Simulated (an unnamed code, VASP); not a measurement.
## Cross-check of Rb2S5 (P2_12_12_1) between VASP and the unnamed code

Wanted: the spread between two codes on one cell, functional and k mesh. Of the first pair: The structure shown is the start of the unnamed-code relaxation below; VASP solves that cell, so the two are compared at the walk's first step.

Program: the unnamed code. Level of theory: plane waves, with VASP 6.6.1 beside it; LDA. Results are calculated unless marked as measured.

### Step 1. Set-up

The structure is orthorhombic, space group P2_12_12_1 (No. 19). The conventional cell has a = 6.597 Å, b = 6.816 Å, c = 18.666 Å, α = 90.00°, β = 90.00°, γ = 90.00°. Nearest to Rb lie 10 S at 3.36 to 4.09 Å. Rb has 12 S at 3.38 to 4.30 Å and 3 Rb at 4.09 to 4.16 Å nearest. Nearest to S lie 1 S at 2.05 Å and 5 Rb at 3.36 to 3.57 Å. Nearest to S lie 2 S at 2.05 to 2.08 Å and 4 Rb at 3.47 to 3.69 Å. Nearest to S lie 1 S at 2.04 Å and 5 Rb at 3.38 to 3.76 Å. S has 2 S at 2.04 to 2.07 Å and 4 Rb at 3.41 to 4.25 Å nearest. Farther neighbours and most contacts between anions are not listed.

### Step 2. The unnamed code: relaxation, LDA

The unnamed code runs on its default PAW (the set named soft_2) files.

The two programs are compared at the cell with which this relaxation starts, whose forces are those of its first step.

input.yaml reads:

```yaml
crystal:
  lattice:
    - [6.5973916, 0.0, 0.0]
    - [0.0, 6.8158705, 0.0]
    - [0.0, 0.0, 18.6663836]
  atoms:
    - { symbol: Rb, position: [0.41748414, 0.70993685, 0.32442375] }
    - { symbol: Rb, position: [0.91748414, 0.79006315, 0.67557625] }
    - { symbol: Rb, position: [0.58251586, 0.20993685, 0.17557625] }
    - { symbol: Rb, position: [0.08251586, 0.29006315, 0.82442375] }
    - { symbol: Rb, position: [0.87829332, 0.57391309, 0.00790404] }
    - { symbol: Rb, position: [0.37829332, 0.92608691, 0.99209596] }
    - { symbol: Rb, position: [0.12170668, 0.07391309, 0.49209596] }
    - { symbol: Rb, position: [0.62170668, 0.42608691, 0.50790404] }
    - { symbol: S, position: [0.54318423, 0.70643327, 0.14994328] }
    - { symbol: S, position: [0.04318423, 0.79356673, 0.85005672] }
    - { symbol: S, position: [0.45681577, 0.20643327, 0.35005672] }
    - { symbol: S, position: [0.95681577, 0.29356673, 0.64994328] }
    - { symbol: S, position: [0.24688967, 0.62257756, 0.13901305] }
    - { symbol: S, position: [0.74688967, 0.87742244, 0.86098695] }
    - { symbol: S, position: [0.75311033, 0.12257756, 0.36098695] }
    - { symbol: S, position: [0.25311033, 0.37742244, 0.63901305] }
    - { symbol: S, position: [0.59117733, 0.92317526, 0.54001783] }
    - { symbol: S, position: [0.09117733, 0.57682474, 0.45998217] }
    - { symbol: S, position: [0.40882267, 0.42317526, 0.95998217] }
    - { symbol: S, position: [0.90882267, 0.07682474, 0.04001783] }
    - { symbol: S, position: [0.43100013, 0.91203383, 0.63365447] }
    - { symbol: S, position: [0.93100013, 0.58796617, 0.36634553] }
    - { symbol: S, position: [0.56899987, 0.41203383, 0.86634553] }
    - { symbol: S, position: [0.06899987, 0.08796617, 0.13365447] }
    - { symbol: S, position: [0.44337662, 0.17583533, 0.68869768] }
    - { symbol: S, position: [0.94337662, 0.32416467, 0.31130232] }
    - { symbol: S, position: [0.55662338, 0.67583533, 0.81130232] }
    - { symbol: S, position: [0.05662338, 0.82416467, 0.18869768] }
basis:
  ecutwfc: 420
  xc_grid: 2
hamiltonian:
  xc: lda
kpoints:
  mp_grid: { grid: [4, 4, 2] }
scf:
  occupations: { method: fermi_dirac, width: 0.01 }
  max_iter: 150
output:
  forces: true
  stress: true
relax:
  f_tol: 0.01
  max_steps: 60
  cell: {}
checkpoint:
  write: "../lda.run"
  compress: false
  write_wavefunctions: false
  write_every: 100000
```

On the command line:

```console
> dft run input.yaml --threads 4 --pin off --max-ram 5652MiB --backend cpu --events-out ev --progress --plain --runs-dir out
```

Numbers of over 12 decimals in the logs are rounded to 6 here.

The program printed:

```text
Engine: dft, x86_64-unknown-linux-gnu
Pseudopotentials: kind: paw
Pseudopotential: Rb, paw, valence charge 9, recommended cutoff 420 eV (normal), Rb.paw
Pseudopotential: S, paw, valence charge 6, recommended cutoff 420 eV (normal), S.paw
Functional definition: SPW92
  exchange = slater_x
  correlation = pw_c
Crystal: 28 atoms, lattice volume = 839.371 Å³
Basis set: ecut = 420 eV, 16355 PW (Γ), exchange–correlation on 90×96×250 points (8 copies of the dense FFT grid, shifted against one another)
Bands: 124, of which v1, the nominal top of the filled ones, is band 96 counted from 1 (95 counted from 0)
Symmetry: 4 space group operations
Space group: P212121 (ITA 19), of the structure as read, at distance tolerance 9.4e-5 Å
k-points: 18 of 32
Non-local potential: Rb, projectors of the file, l = 0: 3, l = 1: 2, l = 2: 2
Non-local potential: S, projectors of the file, l = 0: 2, l = 1: 2, l = 2: 2
PAW form: soft (Blöchl's): semilocal exchange-correlation on the pseudo side does not see the compensation charge
PAW frozen core: Rb, regenerated for the run's functional, and the local potential with it (the file was generated under x = pbe(κ = 0.804, μ = 0.219515), c = pbe(β = 0.066725))
PAW frozen core: S, regenerated for the run's functional, and the local potential with it (the file was generated under x = pbe(κ = 0.804, μ = 0.219515), c = pbe(β = 0.066725))
PAW one-centre angular grid: Rb, 110 points (default); XC on 64 Gauss nodes
PAW one-centre angular grid: S, 110 points (default); XC on 64 Gauss nodes
Initial density: superposition of atomic densities (neutral atoms: chi_scale 0, normalization atom), corrected by the library's trained network
Initial wavefunctions: pseudopotential atomic-orbital guess
Functional: x = slater, c = lda
SCF iter   1: F=—  HF=-42773.621174 eV  |F-HF|=—  |Δ(HF+E_count)|=         —  Δρ=5.68e-3  dr2=2.38e-1  ethr=1.77e-3  ⟨swp⟩=6.8  Hψ=10240  notcnv=0  defer=129
preconditioner: auto → Resta (q_TF=auto, 2.134 Å⁻¹)  ε∞=3.5  [insulator: Δε(μ)=1.740 eV  Ē_g=10.789 eV  σ=0.010 eV  W_gap=1.00  n_scr=132 (ndim 8)  ℏωp=17.0 eV  f_vac=0.038  D(μ)=0.00/eV (n_scr^D=0)  ε∞_Penn≈3.5]
SCF iter   2: F=—  HF=-42773.570663 eV  |F-HF|=—  |Δ(HF+E_count)|=   5.05e-2  Δρ=2.90e-3  dr2=5.91e-2  ethr=1.24e-4  ⟨swp⟩=2.2  Hψ=2847  notcnv=0  defer=321
SCF iter   3: F=—  HF=-42773.556935 eV  |F-HF|=—  |Δ(HF+E_count)|=   1.37e-2  Δρ=5.90e-4  dr2=4.82e-3  ethr=3.08e-5  ⟨swp⟩=2.0  Hψ=2448  notcnv=0  defer=410
SCF iter   4: F=—  HF=-42773.556171 eV  |F-HF|=—  |Δ(HF+E_count)|=   7.63e-4  Δρ=1.71e-4  dr2=3.48e-4  ethr=2.51e-6  ⟨swp⟩=2.0  Hψ=3288  notcnv=0  defer=410
SCF iter   5: F=—  HF=-42773.556233 eV  |F-HF|=—  |Δ(HF+E_count)|=   6.20e-5  Δρ=4.84e-5  dr2=3.62e-5  ethr=1.81e-7  ⟨swp⟩=2.0  Hψ=2633  notcnv=0  defer=410
SCF iter   6: F=—  HF=-42773.555721 eV  |F-HF|=—  |Δ(HF+E_count)|=   5.13e-4  Δρ=1.89e-5  dr2=5.42e-6  ethr=1.89e-8  ⟨swp⟩=2.0  Hψ=2670  notcnv=0  defer=410
SCF iter   7: F=—  HF=-42773.555721 eV  |F-HF|=—  |Δ(HF+E_count)|=   1.35e-7  Δρ=5.93e-6  dr2=6.81e-7  ethr=2.82e-9  ⟨swp⟩=2.1  Hψ=3240  notcnv=0  defer=410
SCF iter   8: F=-42773.555721 eV  HF=-42773.555721 eV  |F-HF|=2.92e-8  |Δ(HF+E_count)|=   5.82e-8  Δρ=2.09e-6  dr2=7.53e-8  ethr=5.21e-11  ⟨swp⟩=4.0  Hψ=7485  notcnv=0
SCF 1 converged in 8 iterations: F = -42773.555721 eV  dr2 = 7.53e-8
  greatest PAW one-centre occupation: 0.973 electrons in one spin orbital (limit 2), on the Rb atom at site 7 (counted from 0), in its partial waves of l = 0
relax step   1: F+E_penalty+E_count = -42773.55572081 eV  Δ(F+E_penalty+E_count) = +0.000e0 eV  max|allowed force component| = 8.952e-2 eV/Å  Δτ_max = 0.0000 Å  P = -1.620 GPa  Ω = 839.371 Å³  (8 SCF iters, dr2 threshold 1.00e-7 eV, accepted)
[...]
relax step  15: F+E_penalty+E_count = -42774.37558497 eV  Δ(F+E_penalty+E_count) = -1.167e-3 eV  max|allowed force component| = 5.001e-3 eV/Å  Δτ_max = 0.0082 Å  P = -0.002 GPa  Ω = 711.452 Å³  energy of the carried Pulay correction = +6.504e-3 eV  (9 SCF iters, accepted)
[...]
relax step  16: F+E_penalty+E_count = -42774.37039858 eV  Δ(F+E_penalty+E_count) = +5.186e-3 eV  max|allowed force component| = 4.998e-3 eV/Å  Δτ_max = 0.0000 Å  P = -0.003 GPa  Ω = 711.452 Å³  stress off target by 1.03e-2 GPa  SCF on the basis re-selected at this cell (its energy is not comparable with the rows above)  (5 SCF iters)
basis re-selected at this cell: Δ(F+E_penalty+E_count) = +5.186e-3 eV, ΔP = -0.001 GPa vs the last step (what re-selecting the basis moved, of the pressure what is left beyond the Pulay correction that the steps carried, after the strain that the cell walked since its last selection, with what the two solves' SCF thresholds leave and, on support functions, any second-order correction that the steps lacked; it is no measure of the basis error at this ecutwfc). The dense FFT grid was sized anew with the basis: this SCF ran on 45×45×120 points, the steps before it on 45×48×125, so part of this shift can come from that change (see relax.cell in the input reference). [rest of the remark cut]
SCF converged after 5 iterations
Free energy (F): -42774.370399 eV
Harris-Foulkes:  -42774.370399 eV  (|F-HF|=5.82e-11)
Internal energy: -42774.370399 eV  (E = F + TS)
E sigma→0 (E₀):  -42774.370399 eV
Fermi energy:    5.695830 eV
--- Per-component energies (eV) ---
  E_band       = -710.634483
  E_kinetic    = 3697.520423
  E_local      = -6740.426538  (includes V_loc(G=0)·N_el)
  E_nonlocal   = 2014.688773
  E_hartree    = 1798.904713
  E_xc         = -2961.215033
  E_vxc        = -2850.564083  (∫ρ·V_xc dr)
  E_paw        = -31564.537283  (= ΣΔE_a)
  E_vpaw       = -429.662544  (= ΣTr[D̂ρ^β])
  E_aug_tail   = 0.000019  (compensation charges beyond the density's cutoff)
  E_ewald      = -9024.539497
  E_core_change = 5.234024  (= ΣΔE_core)
  E_smearing   = -0.000000  (= −TS)
  E_closure    = -0.000000  (closes the sum)
  Σ components = -42774.370399   (vs F -42774.370399, Δ=0.00e0)
--- Forces (eV/Å), atoms counted from 1 ---
  atom   1  Rb     0.00019284    -0.00193448    -0.00020393
  atom   2  Rb     0.00019284     0.00193448     0.00020393
  atom   3  Rb    -0.00019284    -0.00193448     0.00020393
  atom   4  Rb    -0.00019284     0.00193448    -0.00020393
  atom   5  Rb    -0.00103488    -0.00050346     0.00112626
  atom   6  Rb    -0.00103488     0.00050346    -0.00112626
  atom   7  Rb     0.00103488    -0.00050346    -0.00112626
  atom   8  Rb     0.00103488     0.00050346     0.00112626
  atom   9  S      0.00148557     0.00164277     0.00399483
  atom  10  S      0.00148557    -0.00164277    -0.00399483
  atom  11  S     -0.00148557     0.00164277    -0.00399483
  atom  12  S     -0.00148557    -0.00164277     0.00399483
  atom  13  S     -0.00196147    -0.00454164    -0.00180778
  atom  14  S     -0.00196147     0.00454164     0.00180778
  atom  15  S      0.00196147    -0.00454164     0.00180778
  atom  16  S      0.00196147     0.00454164    -0.00180778
  atom  17  S      0.00215980    -0.00358092    -0.00095103
  atom  18  S      0.00215980     0.00358092     0.00095103
  atom  19  S     -0.00215980    -0.00358092     0.00095103
  atom  20  S     -0.00215980     0.00358092    -0.00095103
  atom  21  S      0.00301846     0.00279139     0.00145080
  atom  22  S      0.00301846    -0.00279139    -0.00145080
  atom  23  S     -0.00301846     0.00279139    -0.00145080
  atom  24  S     -0.00301846    -0.00279139     0.00145080
  atom  25  S     -0.00479999    -0.00499790     0.00414126
  atom  26  S     -0.00479999     0.00499790    -0.00414126
  atom  27  S      0.00479999    -0.00499790    -0.00414126
  atom  28  S      0.00479999     0.00499790     0.00414126
  max |Σ_I F_I| component: 2.60e-18 eV/Å
--- Stress (GPa, compression-positive) ---
       -0.010348       0.000000       0.000000
        0.000000       0.000247       0.000000
        0.000000       0.000000       0.001102
  P = ⅓ Tr σ = -0.0030 GPa (-0.030 kbar)
--- Relaxed structure (15 steps of the walk, 12 accepted, 1 SCFs on fresh bases) ---
  F+E_penalty+E_count = -42774.37039858 eV   max|allowed force component| = 4.998e-3 eV/Å   (the final SCF, on the basis selected at the relaxed cell)
  cell:  # Å, volume = 711.4517 Å³
    - [6.322443, 0.0, 0.0]
    - [0.0, 6.684780, 0.0]
    - [0.0, 0.0, 16.833460]
  atoms:
    - { symbol: Rb, position: [0.422579, 0.752318, 0.339538] }
    - { symbol: Rb, position: [0.922579, 0.747682, 0.660462] }
    - { symbol: Rb, position: [0.577421, 0.252318, 0.160462] }
    - { symbol: Rb, position: [0.077421, 0.247682, 0.839538] }
    - { symbol: Rb, position: [0.889832, 0.579621, 0.013272] }
    - { symbol: Rb, position: [0.389832, 0.920379, 0.986728] }
    - { symbol: Rb, position: [0.110168, 0.079621, 0.486728] }
    - { symbol: Rb, position: [0.610168, 0.420379, 0.513272] }
    - { symbol: S, position: [0.561153, 0.753465, 0.158599] }
    - { symbol: S, position: [0.061153, 0.746535, 0.841401] }
    - { symbol: S, position: [0.438847, 0.253465, 0.341401] }
    - { symbol: S, position: [0.938847, 0.246535, 0.658599] }
    - { symbol: S, position: [0.253121, 0.660222, 0.150959] }
    - { symbol: S, position: [0.753121, 0.839778, 0.849041] }
    - { symbol: S, position: [0.746879, 0.160222, 0.349041] }
    - { symbol: S, position: [0.246879, 0.339778, 0.650959] }
    - { symbol: S, position: [0.594174, 0.923196, 0.520909] }
    - { symbol: S, position: [0.094174, 0.576804, 0.479091] }
    - { symbol: S, position: [0.405826, 0.423196, 0.979091] }
    - { symbol: S, position: [0.905826, 0.076804, 0.020909] }
    - { symbol: S, position: [0.433198, 0.875134, 0.624496] }
    - { symbol: S, position: [0.933198, 0.624866, 0.375504] }
    - { symbol: S, position: [0.566802, 0.375134, 0.875504] }
    - { symbol: S, position: [0.066802, 0.124866, 0.124496] }
    - { symbol: S, position: [0.451130, 0.124848, 0.697850] }
    - { symbol: S, position: [0.951130, 0.375152, 0.302150] }
    - { symbol: S, position: [0.548870, 0.624848, 0.802150] }
    - { symbol: S, position: [0.048870, 0.875152, 0.197850] }
```

Elapsed: 14 min, on 4 threads of AMD EPYC 7R43 (Zen 3), shared host; peak memory 2.9 GiB.

The column dr2 measures how far the density is from self-consistency, as an energy; F and HF (Harris–Foulkes) agree once it is small.

(Continued in part 2 of 3.)

[Lines on the potential files, build, host, timing and source positions are cut from VASP's logs without a mark.]

[Logs are printed without paths, hosts, clocks, repeated set-up lines and the standing remarks that a program may print on its own settings, such as how far it seeks lower states.]

[Hosts, paths, dates, database ids (printed as entryN), source tags and the programs' standing remarks are cut or masked in the printed files.]

[VASP runs that did not converge can be left out without a line of their own.]
